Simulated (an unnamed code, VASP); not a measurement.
# Li15Ge4 (I-43d) in two plane-wave programs, part 2 of 2

One calculation is typed for both programs; each brings its own data sets. How far apart do they land? The structure shown is the start of the unnamed-code relaxation below; VASP solves that cell, so the two are compared at the walk's first step.

VASP 6.6.1 and the unnamed code.

So far: Set-up; the unnamed code: relaxation, r2SCAN.

## Step 3: VASP: single point, r2SCAN, start cell

Level of this step: r2SCAN; plane waves and PAW (Li_sv, Ge_d) (VASP).

The same cell, functional, mesh and smearing now go to VASP, with its own data sets.

Lines of VASP's logs that name or quote its potential files are left out.

The input, INCAR:

```
SYSTEM = Li15Ge4
PREC = Accurate
ENCUT = 720
EDIFF = 1E-06
NELM = 120
ISMEAR = -1
SIGMA = 0.05
LREAL = Auto
ALGO = Normal
METAGGA = R2SCAN
LASPH = .TRUE.
NBANDS = 128
LORBIT = 11
LWAVE = .FALSE.
LCHARG = .FALSE.
ISIF = 2
GGA_COMPAT = .FALSE.
LMIXTAU = .TRUE.
KPAR = 4
```

The input, POSCAR:

```
Li15Ge4
1.0
   -5.2969770000      5.2969770000      5.2969770000
    5.2969770000     -5.2969770000      5.2969770000
    5.2969770000      5.2969770000     -5.2969770000
Li Ge
30 8
Direct
    0.7753244917      0.6898764616      0.1602018472
    0.1602018472      0.7753244917      0.6898764616
    0.8848773555      0.9145519699      0.7246755083
    0.4703253856      0.8101235384      0.5854480301
    0.3397981528      0.0296746144      0.6151226445
    0.6898764616      0.1602018472      0.7753244917
    0.0854480301      0.3101235384      0.9703253856
    0.8397981528      0.1151226445      0.5296746144
    0.6250000000      0.7500000000      0.3750000000
    0.7500000000      0.3750000000      0.6250000000
    0.2500000000      0.1250000000      0.8750000000
    0.3750000000      0.6250000000      0.7500000000
    0.1250000000      0.8750000000      0.2500000000
    0.8750000000      0.2500000000      0.1250000000
    0.6602018472      0.1898764616      0.2753244917
    0.6151226445      0.3397981528      0.0296746144
    0.8101235384      0.5854480301      0.4703253856
    0.9145519699      0.7246755083      0.8848773555
    0.5854480301      0.4703253856      0.8101235384
    0.0296746144      0.6151226445      0.3397981528
    0.7246755083      0.8848773555      0.9145519699
    0.9703253856      0.0854480301      0.3101235384
    0.3848773555      0.2246755083      0.4145519699
    0.2246755083      0.4145519699      0.3848773555
    0.1151226445      0.5296746144      0.8397981528
    0.2753244917      0.6602018472      0.1898764616
    0.1898764616      0.2753244917      0.6602018472
    0.3101235384      0.9703253856      0.0854480301
    0.5296746144      0.8397981528      0.1151226445
    0.4145519699      0.3848773555      0.2246755083
    0.5000000000      0.0000000000      0.9149390775
    0.4149390775      0.5000000000      0.0000000000
    0.0850609225      0.0850609225      0.0850609225
    0.0000000000      0.4149390775      0.5000000000
    0.5850609225      0.5850609225      0.5850609225
    0.0000000000      0.9149390775      0.5000000000
    0.9149390775      0.5000000000      0.0000000000
    0.5000000000      0.0000000000      0.4149390775
```

The input, KPOINTS:

```
Automatic mesh
0
Gamma
5 5 5
0 0 0
```

Potentials, in the order of the species: Li_sv and Ge_d (PBE family, release 64).

Launch:

```
> mpirun -np 4 vasp_std
```

Numbers of over 12 decimals in the logs are rounded to 6 here.

Log:

```text
[banner, memory and clock lines left out]
running    4 mpi-ranks, on    1 nodes
[...]
|                                                                             |
|               ----> ADVICE to this user running VASP <----                  |
|                                                                             |
|     You enforced a specific xc type in the INCAR file but a different       |
|     [... a line on the potential file left out ...]
|     I HOPE YOU KNOW WHAT YOU ARE DOING!                                     |
|                                                                             |

 LDA part: xc-table for (None), standard interpolation
 POSCAR, INCAR and KPOINTS ok, starting setup
[...]
entering main loop
       N       E                     dE             d eps       ncg     rms          rms(c)
DAV:   1     0.252577928098E+04    0.25258E+04   -0.10599E+05  3200   0.328E+03
DAV:   2     0.418090790637E+03   -0.21077E+04   -0.20114E+04  2560   0.107E+03
DAV:   3    -0.825912646337E+02   -0.50068E+03   -0.48011E+03  2928   0.281E+02
DAV:   4    -0.192772439888E+03   -0.11018E+03   -0.10826E+03  4032   0.106E+02
[...]
DAV:  55    -0.196675088035E+03   -0.33482E-05   -0.32343E-08  1472   0.936E-04    0.540E-04
DAV:  56    -0.196675093643E+03   -0.56085E-05   -0.56654E-08  1472   0.131E-03    0.183E-04
DAV:  57    -0.196675093375E+03    0.26824E-06   -0.25317E-08  1472   0.740E-04
   1 F= -.19667509E+03 E0= -.19662702E+03  d E =-.961453E-01
```

Hardware: 4 MPI ranks of Intel Xeon at 2.80GHz (Skylake/Cascade Lake), shared host.

Parts of OUTCAR (step 3):

```text
  Total        0.9223247      0.9223247      0.9223247     -0.0000000     -0.0000000      0.0000000
  in kB        2.4857083      2.4857083      2.4857083     -0.0000000     -0.0000000      0.0000000
  external PRESSURE =       2.4857083 kB  Pullay stress =       0.0000000 kB

 POSITION                                       TOTAL-FORCE (eV/Angst)
 -----------------------------------------------------------------------------------
      0.39597      1.30120      6.91255        -0.004786      0.011730     -0.007318
      6.91255      0.39597      1.30120        -0.007318     -0.004786      0.011730
      3.99578      3.68140      5.69295        -0.011730      0.007318     -0.004786
      4.90101      1.30120      3.68140         0.004786      0.011730      0.007318
      1.61557      4.90101     -1.30120        -0.007318      0.004786     -0.011730
      1.30120      6.91255      0.39597         0.011730     -0.007318     -0.004786
      6.32989      3.94969     -3.04446         0.007318      0.011730      0.004786
     -1.03292      6.64426      2.25252        -0.007318     -0.011730      0.004786
      2.64849      1.32424      5.29698         0.000000     -0.000000      0.000000
      1.32424      5.29698      2.64849         0.000000     -0.000000      0.000000
      3.97273      5.29698     -2.64849         0.000000     -0.000000      0.000000
      5.29698      2.64849      1.32424         0.000000     -0.000000      0.000000
      5.29698     -2.64849      3.97273         0.000000     -0.000000      0.000000
     -2.64849      3.97273      5.29698         0.000000     -0.000000      0.000000
[...]
-----------------------------------------------------------------------------------
    total drift:                                0.000001      0.000001      0.000000

  FREE ENERGIE OF THE ION-ELECTRON SYSTEM (eV)
  ---------------------------------------------------
  free  energy   TOTEN  =      -196.6750933749 eV

  energy  without entropy=     -196.5789480438  energy(sigma->0) =     -196.62702071

[... 3 further parts left out ...]
[key lines of the parts left out:]
E-fermi :   2.1876
```

The PAW data sets were made with PBE, which is usual practice but a small mismatch for other functionals.

## Step 4: Differences

Known differences besides the potentials themselves: VASP keeps PBE cores, the unnamed code makes them for the functional; the cutoff is 500 eV in the unnamed code and 720 eV in VASP (PREC = Accurate, projectors in real space). Total energies have different zeros and are not compared.

The largest component of a force difference here is 17 meV/Å.

## Step 5: Outcome

```
r.m.s. force difference (single point, r2SCAN, start cell) : 9.1 meV/Å
```

In words: The r.m.s. force difference is 9.1 meV/Å (single point, r2SCAN, start cell), within the 12 meV/Å picked in this series as the mark of a large difference. How closely two codes agree says nothing of how well the functional describes the real material.

[Lines on the potential files, build, host, timing and source positions are cut from VASP's logs without a mark.]

[Logs are printed without paths, hosts, clocks, repeated set-up lines and the standing remarks that a program may print on its own settings, such as how far it seeks lower states.]

[Hosts, paths, dates, database ids (printed as entryN), source tags and the programs' standing remarks are cut or masked in the printed files.]

[VASP runs that did not converge can be left out without a line of their own.]
